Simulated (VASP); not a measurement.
# Co3Ru (P4/mmm) in VASP: single point with PBE

Aim: the single point of Co3Ru with PBE.

All numbers are computed with VASP 6.6.1; they aren't measurements. Logs are shortened: lines on timing, memory, paths and dates and some standing lists are left out, and cuts for length are marked.

## (1) The cell of the first run

The structure is tetragonal, space group P4/mmm (No. 123). The conventional cell has a = 2.581 Å, b = 2.581 Å, c = 6.985 Å, α = 90.00°, β = 90.00°, γ = 90.00°. Within 3.4 Å of Co (site symmetry 4mm) lie 9 Co at 2.47 to 3.34 Å and 4 Ru at 2.58 Å. Within 3.3 Å of Co (site symmetry 4/mmm) lie 12 Co at 2.47 to 2.58 Å. Within 3.5 Å of Ru (site symmetry 4/mmm) lie 10 Co at 2.58 to 3.49 Å and 4 Ru at 2.58 Å.

## (2) Single point, PBE, collinear spin, ferromagnetic start

Contents of INCAR:

```
SYSTEM = Co3Ru
  PREC = Accurate
  ENCUT = 600
  EDIFF = 1E-6
  ISMEAR = 0
  SIGMA = 0.1
  LREAL = .False.
  LASPH = .True.
  NELM = 200
  ALGO = Normal
  ISIF = 2
  LWAVE = .False.
  LCHARG = .False.
  ISPIN = 2
  MAGMOM = 3 3 3 0
  LORBIT = 11
  LMAXMIX = 4
  GGA = PE
  NBANDS = 32
  GGA_COMPAT = .False.
```

Contents of KPOINTS:

```
regular mesh
0
Gamma
  6 6 4
  0 0 0
```

Contents of POSCAR:

```
Co3Ru
1.0
    2.5812037044      0.0000000000      0.0000000000
    0.0000000000      2.5812037044      0.0000000000
    0.0000000000      0.0000000000      6.9852209918
Co Ru
3 1
Direct
    0.0000000000      0.0000000000      0.7609164168
    0.5000000000      0.5000000000      0.0000000000
    0.0000000000      0.0000000000      0.2390835832
    0.5000000000      0.5000000000      0.5000000000
```

Potentials or basis: VASP PAW PBE potentials, release 64 (Co, Ru_pv).

Started as:

```
cat potpaw_PBE.64/Co/POTCAR potpaw_PBE.64/Ru_pv/POTCAR > POTCAR
mpirun -np 1 vasp_std > vasp.out
```

OUTCAR:

```text
SYSTEM = Co3Ru
   PREC = Accurate
   ENCUT = 600
   EDIFF = 1E-6
   ISMEAR = 0
   LREAL = .False.
   LASPH = .True.
   NELM = 200
   ISIF = 2
   ISPIN = 2
   LORBIT = 11
   GGA = PE

 ion  position               nearest neighbor table
   1  0.000  0.000  0.761-   2 2.47   2 2.47   2 2.47   2 2.47   4 2.58   4 2.58   4 2.58   4 2.58

   2  0.500  0.500  0.000-   1 2.47   3 2.47   1 2.47   3 2.47   1 2.47   3 2.47   1 2.47   3 2.47

   3  0.000  0.000  0.239-   2 2.47   2 2.47   2 2.47   2 2.47   4 2.58   4 2.58   4 2.58   4 2.58

   4  0.500  0.500  0.500-   1 2.58   3 2.58   1 2.58   3 2.58   1 2.58   3 2.58   1 2.58   3 2.58

  LATTYP: Found a simple tetragonal cell.
 ALAT       =     2.5812037044
 C/A-ratio  =     2.7061874194

  Lattice vectors:

 A1 = (   2.5812037044,   0.0000000000,   0.0000000000)
 A2 = (   0.0000000000,   2.5812037044,   0.0000000000)
 A3 = (   0.0000000000,   0.0000000000,   6.9852209918)

Analysis of symmetry for initial positions (statically):
=====================================================================
 Subroutine PRICEL returns:
 Original cell was already a primitive cell.

 Routine SETGRP: Setting up the symmetry group for a
 simple tetragonal supercell.

 Subroutine GETGRP returns: Found 16 space group operations
 (whereof 16 operations were pure point group operations)
 out of a pool of 16 trial point group operations.

The static configuration has the point symmetry D_4h.

Analysis of symmetry for dynamics (positions and initial velocities):
=====================================================================
 Subroutine PRICEL returns:
 Original cell was already a primitive cell.

 Routine SETGRP: Setting up the symmetry group for a
 simple tetragonal supercell.

 Subroutine GETGRP returns: Found 16 space group operations
 (whereof 16 operations were pure point group operations)
 out of a pool of 16 trial point group operations.

The dynamic configuration has the point symmetry D_4h.

Analysis of structural, dynamic, and magnetic symmetry:
=====================================================================
 Subroutine PRICEL returns:
 Original cell was already a primitive cell.

 Routine SETGRP: Setting up the symmetry group for a
 simple tetragonal supercell.

 Subroutine GETGRP returns: Found 16 space group operations
 (whereof 16 operations were pure point group operations)
 out of a pool of 16 trial point group operations.

The overall configuration has the point symmetry D_4h.

 Subroutine INISYM returns: Found 16 space group operations
 (whereof 16 operations are pure point group operations),
 and found     1 'primitive' translations

----------------------------------------------------------------------------------------

                                     Primitive cell

  volume of cell :      46.5398

  direct lattice vectors                    reciprocal lattice vectors
     2.581203704  0.000000000  0.000000000     0.387416149  0.000000000  0.000000000
     0.000000000  2.581203704  0.000000000     0.000000000  0.387416149  0.000000000
     0.000000000  0.000000000  6.985220992     0.000000000  0.000000000  0.143159393

  length of vectors
     2.581203704  2.581203704  6.985220992     0.387416149  0.387416149  0.143159393

  position of ions in fractional coordinates (direct lattice)
     0.000000000  0.000000000  0.760916417
     0.500000000  0.500000000  0.000000000
     0.000000000  0.000000000  0.239083583
     0.500000000  0.500000000  0.500000000

  ion indices of the primitive-cell ions
   primitive index   ion index
                 1           1
                 2           2
                 3           3
                 4           4

----------------------------------------------------------------------------------------

 KPOINTS: regular mesh

Automatic generation of k-mesh.
 Grid dimensions read from file:
 generate k-points for:    6    6    4

 Generating k-lattice:

  Cartesian coordinates                     Fractional coordinates (reciprocal lattice)
     0.064569358  0.000000000  0.000000000     0.166666667  0.000000000  0.000000000
     0.000000000  0.064569358  0.000000000     0.000000000  0.166666667  0.000000000
     0.000000000  0.000000000  0.035789848     0.000000000  0.000000000  0.250000000

  Length of vectors
     0.064569358  0.064569358  0.035789848

  Shift w.r.t. Gamma in fractional coordinates (k-lattice)
     0.000000000  0.000000000  0.000000000

 Subroutine IBZKPT returns following result:
 ===========================================

 Found     30 irreducible k-points:

 Following reciprocal coordinates:
            Coordinates               Weight
  0.000000  0.000000  0.000000      1.000000
  0.166667  0.000000  0.000000      4.000000
  0.333333  0.000000  0.000000      4.000000
  0.500000  0.000000  0.000000      2.000000
  0.166667  0.166667  0.000000      4.000000
  0.333333  0.166667  0.000000      8.000000
[... 16 lines left out ...]
  0.333333  0.000000  0.500000      4.000000
  0.500000  0.000000  0.500000      2.000000
 [... further k-points ...]
   k-points           NKPTS =     30   k-points in BZ     NKDIM =     30   number of bands    NBANDS=     32
   number of dos      NEDOS =    301   number of ions     NIONS =      4
   total plane-waves  NPLWV =  32256
   dimension x,y,z NGX =    24 NGY =   24 NGZ =   56
   dimension x,y,z NGXF=    48 NGYF=   48 NGZF=  112
   ions per type =               3   1
   NGX,Y,Z   is equivalent  to a cutoff of  15.46, 15.46, 13.33 a.u.
   NGXF,Y,Z  is equivalent  to a cutoff of  30.92, 30.92, 26.66 a.u.
 SYSTEM =  Co3Ru
   PREC   = accura    normal or accurate (medium, high low for compatibility)
   ISTART =      0    job   : 0-new  1-cont  2-samecut
   ICHARG =      2    charge: 1-file 2-atom 10-const
   ISPIN  =      2    spin polarized calculation?
   LNONCOLLINEAR =      F non collinear calculations
   LSORBIT =      F    spin-orbit coupling
   LASPH  =      T    aspherical Exc in radial PAW
   ENCUT  =  600.0 eV  44.10 Ry    6.64 a.u.   5.16  5.16 13.95*2*pi/ulx,y,z
   NELM   =    200;   NELMIN=  2; NELMDL= -5     # of ELM steps
   EDIFF  = 0.1E-05   stopping-criterion for ELM
   LREAL  =      F    real-space projection
   EDIFFG = 0.1E-04   stopping-criterion for IOM
   NSW    =      0    number of steps for IOM
   IBRION =     -1    ionic relax: 0-MD 1-quasi-New 2-CG
   NFREE  =      0    steps in history (QN), initial steepest desc. (CG)
   ISIF   =      2    stress and relaxation
   ISYM   =      2    0-nonsym 1-usesym 2-fastsym
   POTIM  = 0.5000    time-step for ionic-motion
   TEBEG  =    0.0;   TEEND  =   0.0 temperature during run
   PSTRESS=    0.0 pullay stress
   NELECT =      41.0000    total number of electrons
   NUPDOWN=      -1.0000    fix difference up-down
   EMIN   =  10.00;   EMAX   =-10.00  energy-range for DOS
   EFERMI =   0.00;   METHOD = LEGACY
   ISMEAR =     0;   SIGMA  =   0.10  broadening in eV -4-tet -1-fermi 0-gaus
   EFERMI_NEDOS =   21; number of points for ismear=-14 and -15
   IALGO  =     38    algorithm
   IMIX   =      4    mixing-type and parameters
     AMIX     =   0.40;   BMIX     =  1.00
     AMIX_MAG =   1.60;   BMIX_MAG =  1.00
  volume/ion in A,a.u.               =      11.63        78.52
  Fermi-wavevector in a.u.,A,eV,Ry     =   1.569379  2.965697 33.510482  2.462951
  Thomas-Fermi vector in A             =   2.671270
   LORBIT       =     11    0 simple, 1 ext, 2 COOP (PROOUT), +10 PAW based schemes
   GGA     = PE    functional components
   LHFCALC =     F    Hartree Fock is set to
   AEXX    =    0.0000 exact exchange contribution
   IVDW    =     0    specifies the selected vdW correction
   LEPSILON=     F    determine dielectric tensor
   LRPA    =     F    only Hartree local field effects (RPA)
 spin polarized calculation
 Gauss-broadening in eV      SIGMA  =   0.10
  energy-cutoff  :      600.00
  volume of cell :       46.54
 maximum number of plane-waves:      1572
 NGX is ok and might be reduce to    24
   NGX = 11   NGY = 11   NGZ = 27

 number of electron      40.9999997 magnetization       4.2602671

 Free energy of the ion-electron system (eV)
  ---------------------------------------------------
  ext. energy  EPLUGINS =         0.00000000
  ---------------------------------------------------
  free energy    TOTEN  =       -29.75946030 eV

  energy without entropy =      -29.72870379  energy(sigma->0) =      -29.74408205

 E-fermi :  10.9186     XC(G=0): -13.5588

 val. band max:       10.9179121387   @ k =   0.3333   0.3333   0.0000
 cond. band min:      10.9195613313   @ k =   0.1667   0.1667   0.5000
 fundamental gap:      0.0016491927
 Fermi energy:        10.9186024483

 spin component 1

 k-point     1 :       0.0000    0.0000    0.0000
  band No.  band energies     occupation
      1     -32.1598      1.00000
      2     -31.7768      1.00000
      3     -31.7768      1.00000
      4       2.2648      1.00000
      5       4.7571      1.00000
      6       5.2860      1.00000
[... 24 lines left out ...]
     31      24.5109      0.00000
     32      28.3594      0.00000

 k-point     2 :       0.1667    0.0000    0.0000
  band No.  band energies     occupation
      1     -32.1370      1.00000
      2     -31.9849      1.00000
      3     -31.7589      1.00000
      4       2.9621      1.00000
      5       5.2585      1.00000
      6       5.5700      1.00000
[... 24 lines left out ...]
     31      24.5914      0.00000
     32      25.3332      0.00000
[... 733 lines left out ...]
     31      23.7431      0.00000
     32      23.8834      0.00000

 k-point    24 :       0.5000    0.0000    0.5000
  band No.  band energies     occupation
      1     -32.5831      1.00000
      2     -32.0679      1.00000
      3     -31.7050      1.00000
      4       5.2427      1.00000
      5       5.8655      1.00000
      6       6.1658      1.00000
[... 24 lines left out ...]
     31      20.9108      0.00000
     32      21.2926      0.00000

 [... further k-points ...]

 spin component 2

 k-point     1 :       0.0000    0.0000    0.0000
  band No.  band energies     occupation
      1     -31.9871      1.00000
      2     -31.6869      1.00000
      3     -31.6869      1.00000
      4       2.2736      1.00000
      5       4.8736      1.00000
      6       5.4328      1.00000
[... 24 lines left out ...]
     31      24.5980      0.00000
     32      28.4885      0.00000

 k-point     2 :       0.1667    0.0000    0.0000
  band No.  band energies     occupation
      1     -31.9638      1.00000
      2     -31.8952      1.00000
      3     -31.6690      1.00000
      4       2.9740      1.00000
      5       5.4100      1.00000
      6       5.7301      1.00000
[... 24 lines left out ...]
     31      24.9023      0.00000
     32      25.5551      0.00000
[... 733 lines left out ...]
     31      23.9900      0.00000
     32      24.1781      0.00000

 k-point    24 :       0.5000    0.0000    0.5000
  band No.  band energies     occupation
      1     -32.4939      1.00000
      2     -31.8935      1.00000
      3     -31.6148      1.00000
      4       5.3835      1.00000
      5       6.0933      1.00000
      6       6.8282      1.00000
[... 24 lines left out ...]
     31      21.1884      0.00000
     32      21.5071      0.00000

 [... further k-points ...]
[... 5 lines left out ...]
  --------------------------------------------------------------------------------------
  -------------------------------------------------------------------------------------
  Total       -0.0934476     -0.0934476     -0.2798722      0.0000000      0.0000000      0.0000000
  in kB       -3.2170235     -3.2170235     -9.6348645      0.0000000      0.0000000      0.0000000
  external PRESSURE =      -5.3563038 kB  Pullay stress =       0.0000000 kB

 VOLUME and BASIS-vectors are now :
 -----------------------------------------------------------------------------
  energy-cutoff  :      600.00
  volume of cell :       46.54
      direct lattice vectors                 reciprocal lattice vectors
     2.581203704  0.000000000  0.000000000     0.387416149  0.000000000  0.000000000
     0.000000000  2.581203704  0.000000000     0.000000000  0.387416149  0.000000000
     0.000000000  0.000000000  6.985220992     0.000000000  0.000000000  0.143159393

 POSITION                                       TOTAL-FORCE (eV/Angst)
 -----------------------------------------------------------------------------------
      0.00000      0.00000      5.31517        -0.000000     -0.000000      0.008462
      1.29060      1.29060      0.00000        -0.000000      0.000000      0.000000
      0.00000      0.00000      1.67005         0.000000      0.000000     -0.008462
      1.29060      1.29060      3.49261        -0.000000      0.000000      0.000000
 -----------------------------------------------------------------------------------
    total drift:                                0.000000     -0.000000     -0.000000

  FREE ENERGIE OF THE ION-ELECTRON SYSTEM (eV)
  ---------------------------------------------------
  free  energy   TOTEN  =       -29.7594602989 eV

  energy  without entropy=      -29.7287037932  energy(sigma->0) =      -29.74408205

 total charge

# of ion       s       p       d       tot
------------------------------------------
    1        0.479   0.519   7.272   8.269
    2        0.483   0.498   7.234   8.215
    3        0.479   0.519   7.272   8.269
    4        0.413   6.305   5.975  12.692
--------------------------------------------------
tot          1.854   7.840  27.752  37.445

 magnetization (x)

# of ion       s       p       d       tot
------------------------------------------
    1       -0.010  -0.029   1.318   1.279
    2       -0.006  -0.042   1.702   1.653
    3       -0.010  -0.029   1.318   1.279
    4       -0.011  -0.018   0.145   0.116
--------------------------------------------------
tot         -0.036  -0.119   4.482   4.328
```

Wall time 2 min (1 thread of Intel Xeon (Emerald Rapids), shared host); peak memory 0.25 GiB.

Results:

* Free energy: -29.7595 eV
* Pressure: -0.5 GPa
* Largest force: 0.008 eV/Å
* Net moment: 4.26 μB per cell
* Site moments: Co +1.28, +1.65 (each value once); Ru +0.12 μB
* Valence electrons inside the program's atomic spheres: Co 8.27, 8.21 (each value once); Ru 12.69

Forces in eV/Å, atoms in the order of the input:
```
Co   0.000  0.000  0.008
Co   0.000  0.000  0.000
Co   0.000  0.000 -0.008
Ru   0.000  0.000  0.000
```

Levels at points of the mesh, in eV from the Fermi level:
Spin up:
```
           k point  band 19  band 20  band 21  band 22  band 23  band 24  band 25  band 26  band 27  band 28
(0.00, 0.00, 0.00)    -1.44    -1.44    -1.19    -1.07    -0.89     0.59     0.59     1.15     3.53    10.37
(0.50, 0.00, 0.00)    -1.16    -0.63    -0.47    -0.05    -0.04     0.20     0.68     1.02     2.84     6.92
(0.50, 0.50, 0.00)    -0.57     0.15     0.15     0.51     2.38     2.38     2.75     8.62     8.62     8.77
(0.00, 0.00, 0.50)    -1.14    -0.86    -0.86    -0.83     0.29     0.38     0.38     1.12     1.15    10.37
(0.50, 0.00, 0.50)    -1.91    -0.89    -0.88    -0.23     0.51     0.61     0.62     1.03     3.46     7.88
(0.50, 0.50, 0.50)    -0.81    -0.58    -0.57     0.48     2.75     4.73     4.73     4.99     4.99     8.66
```
Spin down:
| k point | band 17 | band 18 | band 19 | band 20 | band 21 | band 22 |
| --- | --- | --- | --- | --- | --- | --- |
| (0.00, 0.00, 0.00) | -0.47 | -0.41 | -0.41 | -0.12 | 0.30 | 0.38 |
| (0.50, 0.00, 0.00) | -0.57 | -0.22 | -0.08 | 0.03 | 0.26 | 0.91 |
| (0.50, 0.50, 0.00) | 1.03 | 1.03 | 1.08 | 1.35 | 1.35 | 1.36 |
| (0.00, 0.00, 0.50) | -0.02 | 0.04 | 0.11 | 0.59 | 0.59 | 0.82 |
| (0.50, 0.00, 0.50) | -1.22 | -0.99 | -0.80 | 0.55 | 0.64 | 0.68 |
| (0.50, 0.50, 0.50) | 0.56 | 0.74 | 1.03 | 1.03 | 1.08 | 1.08 |

Caveat: the k points lie up to 0.41 Å⁻¹ apart.
